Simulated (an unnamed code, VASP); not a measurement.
# LiC in two plane-wave programs

Aim: how closely do two programs agree when they are given the same cell, functional and k mesh?

Program: the unnamed code. Level of theory: plane waves, with VASP 6.6.1 beside it; single point at PBEsol. Results are calculated unless marked as measured.

## Step 1: The structure

Symmetry: Immm, No. 71, orthorhombic system. The conventional cell has a = 3.652 Å, b = 4.831 Å, c = 5.434 Å, α = 90.00°, β = 90.00°, γ = 90.00°. Nearest to C lie 1 C at 1.23 Å and 6 Li at 2.21 to 2.40 Å. Nearest to Li lie 6 C at 2.21 to 2.40 Å. Farther neighbours are not listed.

## Step 2: unnamed code: single point, PBEsol

The unnamed code runs on its default PAW (the set named soft_2) files.

A single point gives forces, pressure and levels at one fixed geometry, so differences don't come from the geometry; what else differs is listed under the comparison.

Input file input.yaml:

```yaml
crystal:
  lattice:
    - [-1.826, 2.4156, 2.7172]
    - [1.826, -2.4156, 2.7172]
    - [1.826, 2.4156, -2.7172]
  atoms:
    - { symbol: C, position: [0.8731, 0.0, 0.8731] }
    - { symbol: C, position: [0.1269, 0.0, 0.1269] }
    - { symbol: Li, position: [0.264, 0.764, 0.5] }
    - { symbol: Li, position: [0.736, 0.236, 0.5] }
hamiltonian:
  xc: pbesol
  pseudopotentials: { kind: paw }
kpoints:
  mp_grid: { grid: [8, 8, 8] }
scf:
  occupations: { method: gaussian, width: 0.05 }
  n_extra_bands: 5
output:
  forces: true
  stress: true
  eigenvalues: true
```

The run is started by

```
$ dft run input.yaml --threads 2 --pin off --max-ram 4608MiB --backend cpu --events-out ev --progress --plain --runs-dir out
```

Numbers of over 12 decimals in the logs are rounded to 6 here.

The program printed:

```text
scf.n_extra_bands = 5 over 7 filled bands (N_el = 14.0): the run solves 12 bands
Engine: dft, aarch64-unknown-linux-gnu
Pseudopotentials: kind: paw
Pseudopotential: C, paw, valence charge 4, recommended cutoff 420 eV (normal), C.paw
Pseudopotential: Li, paw, valence charge 3, recommended cutoff 420 eV (normal), Li.paw
Functional definition: PBEsol
  exchange = pbesol_x
  correlation = pbesol_c
Crystal: 4 atoms, lattice volume = 47.941 Å³
Basis set: ecut = 420 eV, 923 PW (Γ), exchange–correlation on 60×60×60 points (8 copies of the dense FFT grid, shifted against one another)
Bands: 12, of which v1, the nominal top of the filled ones, is band 7 counted from 1 (6 counted from 0)
Symmetry: 8 space group operations
Space group: Immm (ITA 71), of the structure as read, at distance tolerance 3.6e-5 Å
k-points: 95 of 512
Non-local potential: C, projectors of the file, l = 0: 2, l = 1: 2, l = 2: 1
Non-local potential: Li, projectors of the file, l = 0: 3, l = 1: 2, l = 2: 1
PAW form: soft (Blöchl's): semilocal exchange-correlation on the pseudo side does not see the compensation charge
PAW frozen core: C, regenerated for the run's functional, and the local potential with it (the file was generated under x = pbe(κ = 0.804, μ = 0.219515), c = pbe(β = 0.066725))
PAW one-centre angular grid: C, 110 points (default); XC on 64 Gauss nodes
PAW one-centre angular grid: Li, 110 points (default); XC on 64 Gauss nodes
Initial density: superposition of atomic densities (neutral atoms: chi_scale 0, normalization atom), corrected by the library's trained network
Initial wavefunctions: pseudopotential atomic-orbital guess
Functional: x = pbesol(κ = 0.804, μ = 0.123457), c = pbesol(β = 0.046)
SCF iter   1: F=—  HF=-899.063648 eV  |F-HF|=—  |Δ(HF+E_count)|=         —  Δρ=5.72e-3  dr2=2.01e-2  ethr=1.77e-3  ⟨swp⟩=5.1  Hψ=5960  notcnv=0
preconditioner: auto → none  [insulator: Δε(μ)=3.374 eV  Ē_g=11.719 eV  σ=0.050 eV  W_gap=1.00  n_scr=12 (ndim 8)  ℏωp=17.0 eV  f_vac=0.013  D(μ)=0.00/eV (n_scr^D=0)  ε∞_Penn≈3.1]
SCF iter   2: F=—  HF=-899.058735 eV  |F-HF|=—  |Δ(HF+E_count)|=   4.91e-3  Δρ=1.40e-3  dr2=6.71e-4  ethr=1.44e-4  ⟨swp⟩=2.6  Hψ=2655  notcnv=0  defer=88
SCF iter   3: F=—  HF=-899.058803 eV  |F-HF|=—  |Δ(HF+E_count)|=   6.75e-5  Δρ=5.21e-4  dr2=8.36e-5  ethr=4.79e-6  ⟨swp⟩=2.9  Hψ=1778  notcnv=0  defer=88
SCF iter   4: F=—  HF=-899.058894 eV  |F-HF|=—  |Δ(HF+E_count)|=   9.13e-5  Δρ=2.20e-4  dr2=1.59e-5  ethr=5.97e-7  ⟨swp⟩=2.5  Hψ=1691  notcnv=0  defer=88
SCF iter   5: F=—  HF=-899.058915 eV  |F-HF|=—  |Δ(HF+E_count)|=   2.14e-5  Δρ=4.42e-5  dr2=6.92e-7  ethr=1.13e-7  ⟨swp⟩=2.1  Hψ=1684  notcnv=0  defer=88
SCF iter   6: F=-899.058917 eV  HF=-899.058917 eV  |F-HF|=1.10e-8  |Δ(HF+E_count)|=   1.27e-6  Δρ=5.05e-6  dr2=9.73e-9  ethr=7.14e-10  ⟨swp⟩=8.0  Hψ=5387  notcnv=0
SCF 1 converged in 6 iterations: F = -899.058917 eV  dr2 = 9.73e-9
  greatest PAW one-centre occupation: 1.000 electrons in one spin orbital (limit 2), on the Li atom at site 3 (counted from 0), in its partial waves of l = 0
SCF converged after 6 iterations
Free energy (F): -899.058917 eV
Harris-Foulkes:  -899.058917 eV  (|F-HF|=1.10e-8)
Internal energy: -899.058917 eV  (E = F + TS)
E sigma→0 (E₀):  -899.058917 eV
Fermi energy:    2.603555 eV
--- Per-component energies (eV) ---
  E_band       = -195.704158
  E_kinetic    = 218.163364
  E_local      = -542.705728  (includes V_loc(G=0)·N_el)
  E_nonlocal   = -9.302956
  E_hartree    = 159.301700
  E_xc         = -115.135525
  E_vxc        = -144.083746  (∫ρ·V_xc dr)
  E_paw        = -229.487877  (= ΣΔE_a)
  E_vpaw       = -36.379813  (= ΣTr[D̂ρ^β])
  E_aug_tail   = 0.000047  (compensation charges beyond the density's cutoff)
  E_ewald      = -379.934143
  E_core_change = 0.042201  (= ΣΔE_core)
  E_smearing   = -0.000000  (= −TS)
  E_closure    = 0.000000  (closes the sum)
  Σ components = -899.058917   (vs F -899.058917, Δ=0.00e0)
--- Forces (eV/Å), atoms counted from 1 ---
  atom   1  C      0.00000000    -2.74029904    -0.00000000
  atom   2  C     -0.00000000     2.74029904     0.00000000
  atom   3  Li    -0.00000000    -0.00000000    -0.04047019
  atom   4  Li     0.00000000     0.00000000     0.04047019
  max |Σ_I F_I| component: 3.47e-18 eV/Å
--- Stress (GPa, compression-positive) ---
       -2.106188       0.000000       0.000000
        0.000000       9.133185      -0.000000
        0.000000      -0.000000      -2.410226
  P = ⅓ Tr σ = 1.5389 GPa (15.389 kbar)
--- Band table (eV; the first three rows and the last of 95) ---
  k-point 0: bands = [... 3 lower, -1.1740, -0.9864, 0.3457, 0.4831, 4.3228, 7.5845, 8.3838, 10.4351, ... 1 higher]
  k-point 1: bands = [... 3 lower, -1.6604, -0.5210, 0.1613, 0.3273, 4.6477, 7.0164, 8.6463, 10.2532, ... 1 higher]
  k-point 2: bands = [... 3 lower, -2.0673, -0.5779, -0.2152, 0.3997, 5.4046, 5.7541, 9.3087, 10.5815, ... 1 higher]
  k-point 94: bands = [... 3 lower, -2.8826, -1.3084, -0.3247, 0.0410, 7.8559, 8.7577, 8.8248, 10.0318, ... 1 higher]
```

Run time: 1.8 s. Hardware: 2 threads of Arm Neoverse V1, shared host; peak memory 0.38 GiB; 3.4 s of CPU time.

The run ends at a pressure of 1.54 GPa, with forces up to 2.7 eV/Å.

## Step 3: VASP: single point, PBEsol

The same cell, functional, mesh and smearing now go to VASP, with its own data sets and cutoff.

Lines of VASP's logs that name or quote its potential files are left out.

Input file INCAR:

```
SYSTEM = LiC
PREC = Accurate
ENCUT = 650
EDIFF = 1E-05
NELM = 100
ISMEAR = 0
SIGMA = 0.05
LREAL = .FALSE.
ALGO = Normal
GGA = PS
NBANDS = 13
LORBIT = 11
LWAVE = .FALSE.
LCHARG = .FALSE.
KPAR = 4
```

Input file POSCAR:

```
LiC
1.0
   -1.8260000000      2.4156000000      2.7172000000
    1.8260000000     -2.4156000000      2.7172000000
    1.8260000000      2.4156000000     -2.7172000000
C Li
2 2
Direct
    0.8731000000      0.0000000000      0.8731000000
    0.1269000000      0.0000000000      0.1269000000
    0.2640000000      0.7640000000      0.5000000000
    0.7360000000      0.2360000000      0.5000000000
```

Input file KPOINTS:

```
Automatic mesh
0
Gamma
8 8 8
0 0 0
```

The projector-augmented-wave data sets are C and Li_sv (PBE family, release 64).

The run is started by

```
$ mpirun -np 4 vasp_std
```

The program printed:

```text
[banner, memory and clock lines left out]
running    4 mpi-ranks, on    1 nodes
 distrk:  each k-point on    1 cores,    4 groups
 distr:  one band on    1 cores,    1 groups

 POSCAR found type information on POSCAR C Li
 POSCAR found :  2 types and       4 ions
|                                                                             |
|               ----> ADVICE to this user running VASP <----                  |
|                                                                             |
|     You enforced a specific xc type in the INCAR file but a different       |
|     [... a line on the potential file left out ...]
|     I HOPE YOU KNOW WHAT YOU ARE DOING!                                     |
|                                                                             |

 LDA part: xc-table for (Slater+PW92), standard interpolation
 POSCAR, INCAR and KPOINTS ok, starting setup
 FFT: planning ... GRIDC
 FFT: planning ... GRID_SOFT
 FFT: planning ... GRID
 WAVECAR not read
 entering main loop
       N       E                     dE             d eps       ncg     rms          rms(c)
DAV:   1     0.473866741760E+02    0.47387E+02   -0.68139E+03  2470   0.122E+03
DAV:   2    -0.175616417022E+02   -0.64948E+02   -0.61453E+02  3078   0.238E+02
DAV:   3    -0.254430548996E+02   -0.78814E+01   -0.78370E+01  4662   0.560E+01
DAV:   4    -0.256475025824E+02   -0.20445E+00   -0.20432E+00  3250   0.114E+01
DAV:   5    -0.256534819830E+02   -0.59794E-02   -0.59791E-02  3925   0.150E+00    0.834E+00
DAV:   6    -0.231195478017E+02    0.25339E+01   -0.34397E+00  2595   0.114E+01    0.375E+00
DAV:   7    -0.228885126614E+02    0.23104E+00   -0.11237E+00  3296   0.680E+00    0.174E+00
DAV:   8    -0.228976105035E+02   -0.90978E-02   -0.15046E-01  3119   0.256E+00    0.421E-01
DAV:   9    -0.228911002026E+02    0.65103E-02   -0.20692E-02  2961   0.876E-01    0.156E-01
DAV:  10    -0.228918045923E+02   -0.70439E-03   -0.17335E-03  3237   0.297E-01    0.385E-02
DAV:  11    -0.228918304520E+02   -0.25860E-04   -0.36873E-04  3259   0.129E-01    0.192E-02
DAV:  12    -0.228918323207E+02   -0.18687E-05   -0.21010E-05  3056   0.364E-02
   1 F= -.22891832E+02 E0= -.22891832E+02  d E =-.131861E-10
```

From OUTCAR (step 3):

```text
ion  position               nearest neighbor table
   1  0.873  0.000  0.873-   2 1.23   4 2.21   3 2.21
   2  0.127  0.000  0.127-   1 1.23   4 2.21   3 2.21
   3  0.264  0.764  0.500-   1 2.21   2 2.21   4 2.57
   4  0.736  0.236  0.500-   1 2.21   2 2.21   3 2.57

  LATTYP: Found a body centered orthorhombic cell.
 ALAT       =     3.6520000000
 B/A-ratio  =     1.3228915663
 C/A-ratio  =     1.4880613363

 Subroutine GETGRP returns: Found  8 space group operations
 (whereof  8 operations were pure point group operations)

The static configuration has the point symmetry D_2h.

 Found     95 irreducible k-points:

   k-points           NKPTS =     95   k-points in BZ     NKDIM =     95   number of bands    NBANDS=     13

   dimension x,y,z NGX =    36 NGY =   36 NGZ =   36
   dimension x,y,z NGXF=    72 NGYF=   72 NGZF=   72

   ENCUT  =  650.0 eV  47.77 Ry    6.91 a.u.   8.46  8.46  8.46*2*pi/ulx,y,z

   NELECT =      14.0000    total number of electrons

 k-points in reciprocal lattice and weights: Automatic mesh
   0.00000000  0.00000000  0.00000000       0.002
   0.12500000 -0.00000000  0.00000000       0.008
   0.25000000 -0.00000000  0.00000000       0.008
   0.37500000  0.00000000  0.00000000       0.008
   0.50000000 -0.00000000  0.00000000       0.004
  -0.00000000  0.12500000  0.00000000       0.008
   0.12500000  0.12500000  0.00000000       0.016
   0.25000000  0.12500000  0.00000000       0.016
   0.37500000  0.12500000  0.00000000       0.016
[...]
-0.37500000 -0.37500000  0.37500000       0.004
   0.50000000  0.50000000  0.50000000       0.002

 average (electrostatic) potential at core
       1 -52.1713       2 -52.1713       3 -62.2213       4 -62.2213

 E-fermi :  -0.0676

 k-point     1 :       0.0000    0.0000    0.0000
  band No.  band energies     occupation
    ...
      3     -12.5659      2.00000
      4      -2.3402      2.00000
      5      -2.1448      2.00000
      6      -0.8479      2.00000
      7      -0.7110      2.00000
      8       3.1422      0.00000
      9       6.3987      0.00000
     10       7.2115      0.00000
     11       9.2655      0.00000
     12       9.7888      0.00000
    ...

 k-point     2 :       0.1250   -0.0000    0.0000
  band No.  band energies     occupation
    ...
      3     -12.5435      2.00000
      4      -2.9176      2.00000
      5      -1.6928      2.00000
      6      -0.9099      2.00000
      7      -0.7639      2.00000
      8       3.4894      0.00000
      9       6.3598      0.00000
     10       7.3345      0.00000
     11       9.0075      0.00000
     12       9.8887      0.00000
    ...

 k-point     3 :       0.2500   -0.0000    0.0000
  band No.  band energies     occupation
    ...
      3     -12.4878      2.00000
      4      -3.5735      2.00000
      5      -1.3740      2.00000
      6      -0.9542      2.00000
      7      -0.8858      2.00000
      8       4.2727      0.00000
      9       6.2220      0.00000
     10       7.6702      0.00000
     11       8.5283      0.00000
     12      10.4039      0.00000
    ...

  Total       -0.7104358      2.9313433     -0.7871672      0.0000000      0.0000000      0.0000000
  in kB      -23.7425859     97.9647591    -26.3069313      0.0000000      0.0000000      0.0000000
  external PRESSURE =      15.9717473 kB  Pullay stress =       0.0000000 kB

  energy-cutoff  :      650.00
  volume of cell :       47.94
      direct lattice vectors                 reciprocal lattice vectors
    -1.826000000  2.415600000  2.717200000     0.000000000  0.206987912  0.184012955
     1.826000000 -2.415600000  2.717200000     0.273822563  0.000000000  0.184012955
     1.826000000  2.415600000 -2.717200000     0.273822563  0.206987912  0.000000000

 POSITION                                       TOTAL-FORCE (eV/Angst)
 -----------------------------------------------------------------------------------
      0.00000      4.21812      0.00000        -0.000000     -2.946708      0.000000
      0.00000      0.61308      0.00000         0.000000      2.946708     -0.000000
      1.82600      0.00000      1.43468        -0.000000      0.000000     -0.042516
      0.00000      2.41560      1.28252         0.000000     -0.000000      0.042516
 -----------------------------------------------------------------------------------
    total drift:                               -0.000000      0.000000      0.000000

  FREE ENERGIE OF THE ION-ELECTRON SYSTEM (eV)
  ---------------------------------------------------
  free  energy   TOTEN  =       -22.8918323207 eV

  energy  without entropy=      -22.8918323207  energy(sigma->0) =      -22.89183232

 total charge
# of ion       s       p       d       tot
------------------------------------------
    1        0.932   1.634   0.000   2.566
    2        0.932   1.634   0.000   2.566
    3        2.020   0.059   0.000   2.079
    4        2.020   0.059   0.000   2.079
--------------------------------------------------
tot          5.904   3.386   0.000   9.290

[... 3 further parts left out ...]
```

The run ends at a pressure of 1.60 GPa, with forces up to 2.9 eV/Å.

## Step 4: Side by side

Known differences besides the potentials themselves: the cutoff is 420 eV in the unnamed code and 650 eV in VASP; the unnamed code makes its cores anew for this functional, VASP keeps those of its PBE data sets; VASP leaves aspherical gradient terms in its spheres out (LASPH is not set), the unnamed code keeps them. Total energies have different zeros and are not compared.

Both answers:

```
                                        quantity  unnamed  VASP  difference
                                  pressure (GPa)    1.54   1.60       -0.06
pressure without the unnamed code's Pulay correction (GPa)    1.32   1.60       -0.28
                          gap on the k mesh (eV)   3.439  3.409      +0.030
```

Forces (eV/Å; atoms numbered as in POSCAR):

```
atom       unnamed x, y, z          VASP x, y, z
  C1  0.000, -2.740, 0.000  0.000, -2.947, 0.000
  C2   0.000, 2.740, 0.000   0.000, 2.947, 0.000
 Li3  0.000, 0.000, -0.040  0.000, 0.000, -0.043
 Li4   0.000, 0.000, 0.040   0.000, 0.000, 0.043
```

The forces differ by 84 meV/Å r.m.s., which is 7.0 % of the r.m.s. force of 1.20 eV/Å (both taken over all components). A gap on the mesh is an upper bound, since the band edges may lie between its points. The unnamed code's pressure holds a Pulay correction of 0.22 GPa; VASP's holds none.

## Step 5: What the set-up changes

Further runs change the set-up of one program: the unnamed code's method, potentials or start, or VASP's data sets, cutoff or form of LDA. The table gives the unnamed code less VASP for each quantity, since a change that brings one quantity closer may part another.

```
                                        run  r.m.s. force difference (meV/Å)  pressure (GPa)  gap on the k mesh (eV)  pressure without the unnamed code's Pulay correction (GPa)
                                   as above                               84          -0.058                   0.030                                             -0.28
                       cores kept as stored                               75          -0.021                   0.029                                             -0.24
   unnamed's larger PAW set (cutoff 800 eV)                               88          -0.082                   0.031
norm-conserving potentials (cutoff 1116 eV)                              6.0            0.24                   0.022                                              0.18
```

Wall times of the further runs, in the table's order: the unnamed code 1.9 s, the unnamed code 6.4 s and the unnamed code 6.7 s, on 2 threads of Arm Neoverse V1, shared host.

## Step 6: Outcome

| Quantity | Value |
| --- | --- |
| r.m.s. force difference (single point, PBEsol) | 7.0 % of the r.m.s. force |

The r.m.s. force difference is 7.0 % of the r.m.s. force (single point, PBEsol), beyond the 3 % picked in this series as the mark of a large difference. Single point, PBEsol, cores kept as stored: the difference in pressure goes from -0.058 to -0.021 GPa. Single point, PBEsol, the unnamed code's larger PAW set (cutoff 800 eV): the difference in pressure goes from -0.058 to -0.082 GPa. Single point, PBEsol, norm-conserving potentials (cutoff 1116 eV): r.m.s. force difference goes from 84 to 6.0 meV/Å; the difference in pressure goes from -0.058 to 0.24 GPa; the difference in gap on the k mesh goes from 0.030 to 0.022 eV; the difference in pressure without the unnamed code's Pulay correction goes from -0.28 to 0.18 GPa. Such differences can come from data sets, numerical settings and the points named under the comparisons, not from the functional's error against experiment.

[Lines on the potential files, build, host, timing and source positions are cut from VASP's logs without a mark.]

[Logs are printed without paths, hosts, clocks, repeated set-up lines and the standing remarks that a program may print on its own settings, such as how far it seeks lower states.]

[Hosts, paths, dates, database ids (printed as entryN), source tags and the programs' standing remarks are cut or masked in the printed files.]
